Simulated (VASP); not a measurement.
# ZrPbO3 (R-3m) in VASP: a series of runs

The runs below take ZrPbO3 through single point, with PBEsol.

Everything below comes from runs of VASP 6.6.1. Logs are shortened: lines on timing, memory, paths and dates and some standing lists are left out, and cuts for length are marked.

## 1. The cell of the first run

The structure is trigonal, space group R-3m (No. 166). Conventional cell: a = 7.499 Å, b = 7.499 Å, c = 4.592 Å, α = 90.00°, β = 90.00°, γ = 120.00°. Within 3.0 Å of Zr (site symmetry -3m) lie 2 Pb at 2.30 Å and 6 O at 2.30 Å. Within 3.0 Å of Pb (site symmetry -3m) lie 2 Zr at 2.30 Å and 6 O at 2.65 Å. Within 3.0 Å of O (site symmetry 2/m) lie 2 Zr at 2.30 Å and 2 Pb at 2.65 Å and 4 O at 2.65 Å.

## 2. Single point, PBEsol

File INCAR:

```
SYSTEM = ZrPbO3
  ALGO = Normal
  EDIFF = 1E-6
  ENCUT = 520
  GGA = PS
  ISIF = 2
  ISMEAR = 0
  LASPH = .True.
  LCHARG = .False.
  LREAL = .False.
  LWAVE = .False.
  NBANDS = 30
  NELM = 100
  PREC = Accurate
  SIGMA = 0.05
```

File KPOINTS:

```
k-points
0
Gamma
  8 8 8
  0 0 0
```

File POSCAR:

```
ZrPbO3
1.0
    4.4191027369     -0.8838205474     -0.8838205474
   -0.8838205474      4.4191027369     -0.8838205474
   -0.8838205474     -0.8838205474      4.4191027369
Zr Pb O
1 1 3
Direct
    0.0000000000      0.0000000000      0.0000000000
    0.5000000000      0.5000000000      0.5000000000
    0.5000000000      0.0000000000      0.0000000000
    0.0000000000      0.0000000000      0.5000000000
    0.0000000000      0.5000000000      0.0000000000
```

Potentials or basis: VASP PAW PBE potentials, release 64 (Zr_sv, Pb_d, O).

Command:

```sh
cat potpaw_PBE.64/Zr_sv/POTCAR potpaw_PBE.64/Pb_d/POTCAR potpaw_PBE.64/O/POTCAR > POTCAR
mpirun -np 1 vasp_std > vasp.out
```

OUTCAR:

```text
SYSTEM = ZrPbO3
   EDIFF = 1E-6
   ENCUT = 520
   GGA = PS
   ISIF = 2
   ISMEAR = 0
   LASPH = .True.
   LREAL = .False.
   NELM = 100
   PREC = Accurate

 ion  position               nearest neighbor table
   1  0.000  0.000  0.000-   2 2.30   2 2.30   4 2.30   5 2.30   4 2.30   5 2.30   3 2.30   3 2.30

   2  0.500  0.500  0.500-   1 2.30   1 2.30   4 2.65   5 2.65   3 2.65   5 2.65   4 2.65   3 2.65

   3  0.500  0.000  0.000-   1 2.30   1 2.30   2 2.65   2 2.65
   4  0.000  0.000  0.500-   1 2.30   1 2.30   2 2.65   2 2.65
   5  0.000  0.500  0.000-   1 2.30   1 2.30   2 2.65   2 2.65

  LATTYP: Found a body centered cubic cell.
 ALAT       =     5.3029232843

  Lattice vectors:

 A1 = (   4.4191027369,  -0.8838205474,  -0.8838205474)
 A2 = (  -0.8838205474,   4.4191027369,  -0.8838205474)
 A3 = (  -0.8838205474,  -0.8838205474,   4.4191027369)

Analysis of symmetry for initial positions (statically):
=====================================================================
 Subroutine PRICEL returns:
 Original cell was already a primitive cell.

 Routine SETGRP: Setting up the symmetry group for a
 body centered cubic supercell.

 Subroutine GETGRP returns: Found 12 space group operations
 (whereof 12 operations were pure point group operations)
 out of a pool of 48 trial point group operations.

The static configuration has the point symmetry D_3d.

Analysis of symmetry for dynamics (positions and initial velocities):
=====================================================================
 Subroutine PRICEL returns:
 Original cell was already a primitive cell.

 Routine SETGRP: Setting up the symmetry group for a
 body centered cubic supercell.

 Subroutine GETGRP returns: Found 12 space group operations
 (whereof 12 operations were pure point group operations)
 out of a pool of 48 trial point group operations.

The dynamic configuration has the point symmetry D_3d.

 Subroutine INISYM returns: Found 12 space group operations
 (whereof 12 operations are pure point group operations),
 and found     1 'primitive' translations

----------------------------------------------------------------------------------------

                                     Primitive cell

  volume of cell :      74.5617

  direct lattice vectors                    reciprocal lattice vectors
     4.419102737 -0.883820547 -0.883820547     0.251433646  0.062858411  0.062858411
[... 88 lines left out ...]
   LSORBIT =      F    spin-orbit coupling
   LASPH  =      T    aspherical Exc in radial PAW
   ENCUT  =  520.0 eV  38.22 Ry    6.18 a.u.   8.54  8.54  8.54*2*pi/ulx,y,z
   NELM   =    100;   NELMIN=  2; NELMDL= -5     # of ELM steps
   EDIFF  = 0.1E-05   stopping-criterion for ELM
   LREAL  =      F    real-space projection
   EDIFFG = 0.1E-04   stopping-criterion for IOM
   NSW    =      0    number of steps for IOM
   IBRION =     -1    ionic relax: 0-MD 1-quasi-New 2-CG
   NFREE  =      0    steps in history (QN), initial steepest desc. (CG)
   ISIF   =      2    stress and relaxation
   ISYM   =      2    0-nonsym 1-usesym 2-fastsym
   POTIM  = 0.5000    time-step for ionic-motion
   TEBEG  =    0.0;   TEEND  =   0.0 temperature during run
   PSTRESS=    0.0 pullay stress
   NELECT =      44.0000    total number of electrons
   NUPDOWN=      -1.0000    fix difference up-down
   EMIN   =  10.00;   EMAX   =-10.00  energy-range for DOS
   EFERMI =   0.00;   METHOD = LEGACY
   ISMEAR =     0;   SIGMA  =   0.05  broadening in eV -4-tet -1-fermi 0-gaus
   EFERMI_NEDOS =   21; number of points for ismear=-14 and -15
   IALGO  =     38    algorithm
   IMIX   =      4    mixing-type and parameters
     AMIX     =   0.40;   BMIX     =  1.00
     AMIX_MAG =   1.60;   BMIX_MAG =  1.00
  volume/ion in A,a.u.               =      14.91       100.63
  Fermi-wavevector in a.u.,A,eV,Ry     =   1.373158  2.594892 25.654625  1.885562
  Thomas-Fermi vector in A             =   2.498700
   LORBIT       =      0    0 simple, 1 ext, 2 COOP (PROOUT), +10 PAW based schemes
   GGA     = PS    functional components
   LHFCALC =     F    Hartree Fock is set to
   AEXX    =    0.0000 exact exchange contribution
   IVDW    =     0    specifies the selected vdW correction
   LEPSILON=     F    determine dielectric tensor
   LRPA    =     F    only Hartree local field effects (RPA)
 non-spin polarized calculation
 Gauss-broadening in eV      SIGMA  =   0.05
  energy-cutoff  :      520.00
  volume of cell :       74.56
 maximum number of plane-waves:      2026
 NGX is ok and might be reduce to    36
   NGX = 17   NGY = 17   NGZ = 17

 number of electron      43.9999990 magnetization

 Free energy of the ion-electron system (eV)
  ---------------------------------------------------
  ext. energy  EPLUGINS =         0.00000000
  ---------------------------------------------------
  free energy    TOTEN  =       -30.06267622 eV

  energy without entropy =      -30.05685157  energy(sigma->0) =      -30.05976389

 E-fermi :   5.4450     XC(G=0): -10.9140

 val. band max:        5.4440526120   @ k =   0.2500   0.2500  -0.3750
 cond. band min:       5.4538805904   @ k =  -0.3750   0.3750   0.1250
 fundamental gap:      0.0098279785
 Fermi energy:         5.4449917287

 k-point     1 :       0.0000    0.0000    0.0000
  band No.  band energies     occupation
      1     -43.4558      2.00000
      2     -22.4876      2.00000
      3     -21.2592      2.00000
      4     -21.2592      2.00000
      5     -12.9783      2.00000
      6     -12.5772      2.00000
[... 781 lines left out ...]
     29      11.6572      0.00000
     30      13.7119      0.00000

 [... further k-points ...]
[... 5 lines left out ...]
  --------------------------------------------------------------------------------------
  -------------------------------------------------------------------------------------
  Total        6.0709390      6.0709390      6.0709390     21.5101455     21.5101455     21.5101455
  in kB      130.4519007    130.4519007    130.4519007    462.2084636    462.2084636    462.2084636
  external PRESSURE =     130.4519007 kB  Pullay stress =       0.0000000 kB

 VOLUME and BASIS-vectors are now :
 -----------------------------------------------------------------------------
  energy-cutoff  :      520.00
  volume of cell :       74.56
      direct lattice vectors                 reciprocal lattice vectors
     4.419102737 -0.883820547 -0.883820547     0.251433646  0.062858411  0.062858411
    -0.883820547  4.419102737 -0.883820547     0.062858411  0.251433646  0.062858411
    -0.883820547 -0.883820547  4.419102737     0.062858411  0.062858411  0.251433646

 POSITION                                       TOTAL-FORCE (eV/Angst)
 -----------------------------------------------------------------------------------
      0.00000      0.00000      0.00000         0.000000      0.000000      0.000000
      1.32573      1.32573      1.32573         0.000000      0.000000     -0.000000
      2.20955     -0.44191     -0.44191         0.000000     -0.000000      0.000000
     -0.44191     -0.44191      2.20955         0.000000     -0.000000      0.000000
     -0.44191      2.20955     -0.44191        -0.000000      0.000000      0.000000
 -----------------------------------------------------------------------------------
    total drift:                               -0.000000      0.000000     -0.000000

  FREE ENERGIE OF THE ION-ELECTRON SYSTEM (eV)
  ---------------------------------------------------
  free  energy   TOTEN  =       -30.0626762222 eV

  energy  without entropy=      -30.0568515669  energy(sigma->0) =      -30.05976389
```

OSZICAR:

```text
N       E                     dE             d eps       ncg     rms          rms(c)
DAV:   1     0.527559526425E+03    0.52756E+03   -0.23045E+04  3900   0.168E+03
DAV:   2     0.237022130175E+02   -0.50386E+03   -0.47508E+03  4274   0.467E+02
DAV:   3    -0.340234456923E+02   -0.57726E+02   -0.55472E+02  4980   0.163E+02
DAV:   4    -0.370486670981E+02   -0.30252E+01   -0.30114E+01  6392   0.341E+01
DAV:   5    -0.371181773649E+02   -0.69510E-01   -0.69476E-01  4904   0.429E+00    0.257E+01
DAV:   6    -0.328970796932E+02    0.42211E+01   -0.69065E+01  5340   0.426E+01    0.171E+01
DAV:   7    -0.302971575165E+02    0.25999E+01   -0.20242E+01  5066   0.219E+01    0.112E+01
DAV:   8    -0.301335457878E+02    0.16361E+00   -0.25399E+00  4856   0.140E+01    0.211E+00
DAV:   9    -0.300705977466E+02    0.62948E-01   -0.22621E-01  5198   0.338E+00    0.897E-01
DAV:  10    -0.300647464931E+02    0.58513E-02   -0.90080E-02  4866   0.216E+00    0.379E-01
DAV:  11    -0.300626367016E+02    0.21098E-02   -0.13591E-02  5366   0.928E-01    0.998E-02
DAV:  12    -0.300626825558E+02   -0.45854E-04   -0.78661E-04  4662   0.174E-01    0.604E-02
DAV:  13    -0.300626753387E+02    0.72171E-05   -0.13824E-04  5664   0.806E-02    0.169E-02
DAV:  14    -0.300626762222E+02   -0.88353E-06   -0.54216E-06  4636   0.154E-02
   1 F= -.30062676E+02 E0= -.30059764E+02  d E =-.582466E-02
```

Wall time 2.5 min (1 thread of AMD EPYC 9R14 (Zen 4), shared host); peak memory 0.26 GiB.

Results:

- Free energy: -30.0627 eV
- Pressure: 13.0 GPa
- Band gap on the k mesh: zero (bands 22 and 23 overlap by 0.75 eV)

Caveat: the cell stands under pressure; the PAW data sets were made with another functional, which shifts forces and pressure a little; spin-orbit coupling is left out, which moves the levels of the heavy elements.

## 3. Single point, PBEsol

File INCAR:

```
ALGO     = Normal         # electronic algorithm
EDIFF    = 1E-6           # SCF threshold, eV
ENCUT    = 520            # plane-wave cutoff, eV
GGA      = PS             # functional
ISIF     = 2              # what is computed and relaxed
ISMEAR   = 0              # smearing method
LASPH    = T              # aspherical terms in the spheres
LCHARG   = F              # write CHGCAR
LREAL    = F              # projectors in reciprocal space
LWAVE    = F              # write WAVECAR
NBANDS   = 30             # bands
NELM     = 80             # most SCF steps
PREC     = Accurate       # precision mode
SIGMA    = 0.05           # smearing width, eV
```

File KPOINTS:

```
k-points
0
Gamma
  8 8 8
```

POSCAR: that of step 2 with these lines changed.

```diff
@@ -2,5 +2,5 @@
 1.0
-    4.4191027369     -0.8838205474     -0.8838205474
-   -0.8838205474      4.4191027369     -0.8838205474
-   -0.8838205474     -0.8838205474      4.4191027369
+    4.4541764479      1.1135441120      1.1135441120
+    1.1135441120      4.4541764479      1.1135441120
+    1.1135441120      1.1135441120      4.4541764479
 Zr Pb O
```

Potentials or basis: VASP PAW PBE potentials, release 64 (Zr_sv, Pb_d, O).

Command:

```sh
cat potpaw_PBE.64/Zr_sv/POTCAR potpaw_PBE.64/Pb_d/POTCAR potpaw_PBE.64/O/POTCAR > POTCAR
mpirun -np 1 vasp_std > vasp.out
```

Wall time 2.3 min (1 thread of AMD EPYC 9R14 (Zen 4), shared host); peak memory 0.26 GiB.

Results (log left out):

| Quantity | Value |
| --- | --- |
| Free energy | -32.7118 eV |
| Pressure | -4.4 GPa |
| Band gap on the k mesh | zero (bands 22 and 23 overlap by 0.66 eV) |

Stress tensor (GPa, compression positive):
```
 -4.37 -19.46 -19.46
-19.46  -4.37 -19.46
-19.46 -19.46  -4.37
```

Levels at points of the mesh, in eV from the Fermi level:
```csv
k point,band 20,band 21,band 22,band 23,band 24,band 25
"(0.00, 0.00, 0.00)",-1.23,0.23,0.23,0.40,0.40,0.95
"(0.50, 0.00, 0.00)",-2.12,-1.52,0.08,0.11,1.19,1.55
"(0.50, 0.50, 0.50)",-1.20,0.13,0.21,0.21,1.48,1.48
"(0.50, 0.50, 0.00)",-2.29,0.03,0.08,0.72,1.51,1.60
```

Caveat: the cell stands under tension; the PAW data sets were made with another functional, which shifts forces and pressure a little; spin-orbit coupling is left out, which moves the levels of the heavy elements.

## 4. Single point, PBEsol

File INCAR:

```
PREC = Accurate
ENCUT = 520
EDIFF = 1E-6
ISMEAR = 0
SIGMA = 0.05
LREAL = False
LASPH = True
NELM = 80
ALGO = Normal
ISIF = 2
LWAVE = False
LCHARG = False
GGA = PS
NBANDS = 30
```

File KPOINTS:

```
regular mesh
0
Gamma
  8 8 8
```

POSCAR: that of step 3 with these lines changed.

```diff
@@ -2,5 +2,5 @@
 1.0
-    4.4541764479      1.1135441120      1.1135441120
-    1.1135441120      4.4541764479      1.1135441120
-    1.1135441120      1.1135441120      4.4541764479
+    4.2618739330     -0.4560676902     -0.4560676902
+   -0.4560676902      4.2618739330     -0.4560676902
+   -0.4560676902     -0.4560676902      4.2618739330
 Zr Pb O
```

Command:

```sh
cat potpaw_PBE.64/Zr_sv/POTCAR potpaw_PBE.64/Pb_d/POTCAR potpaw_PBE.64/O/POTCAR > POTCAR
mpirun -np 1 vasp_std > vasp.out
```

Run time: 86 s. Hardware: 1 thread of AMD EPYC 9R14 (Zen 4), shared host; peak memory 0.24 GiB.

It converged, with:

- Free energy: -38.7079 eV
- Pressure: -7.0 GPa
- Band gap on the k mesh: zero (bands 22 and 23 overlap by 0.23 eV)

Stress tensor (GPa, compression positive):
```
-7.03 14.58 14.58
14.58 -7.03 14.58
14.58 14.58 -7.03
```

Levels at points of the mesh, in eV from the Fermi level:
| k point | band 20 | band 21 | band 22 | band 23 | band 24 | band 25 |
| --- | --- | --- | --- | --- | --- | --- |
| (0.00, 0.00, 0.00) | -0.47 | -0.21 | -0.21 | 2.45 | 2.45 | 3.10 |
| (0.50, 0.00, 0.00) | -1.24 | -0.65 | -0.20 | -0.17 | 3.60 | 3.74 |
| (0.50, 0.50, 0.00) | -1.48 | -0.79 | -0.11 | 2.98 | 3.17 | 3.96 |
| (0.50, 0.50, 0.50) | -0.35 | -0.35 | 0.06 | 3.18 | 4.68 | 4.68 |

Caveat: the cell stands under tension; the PAW data sets were made with another functional, which shifts forces and pressure a little; spin-orbit coupling is left out, which moves the levels of the heavy elements.

## 5. Summary

```tsv
cell	gap on the mesh (eV)	pressure (GPa)
a = 4.592 Å, angles 109.5°, 5 atoms	none	13.0
a = 4.724 Å, angles 60.0°, 5 atoms	none	-4.4
a = 4.310 Å, angles 101.4°, 5 atoms	none	-7.0
```

Alike in all rows: task single point; level PBEsol; potentials or basis VASP PAW PBE potentials, release 64 (Zr_sv, Pb_d, O); no spin polarisation; k mesh 8 × 8 × 8; cutoff (eV) 520; smearing gaussian 0.05 eV.

Caveats: the PAW data sets were made with another functional, which shifts forces and pressure a little; spin-orbit coupling is left out, which moves the levels of the heavy elements; the cell stands under tension (at least some runs); the cell stands under pressure (at least some runs).

Total energies depend on the potentials used, so only differences within one code and one set of settings carry meaning.
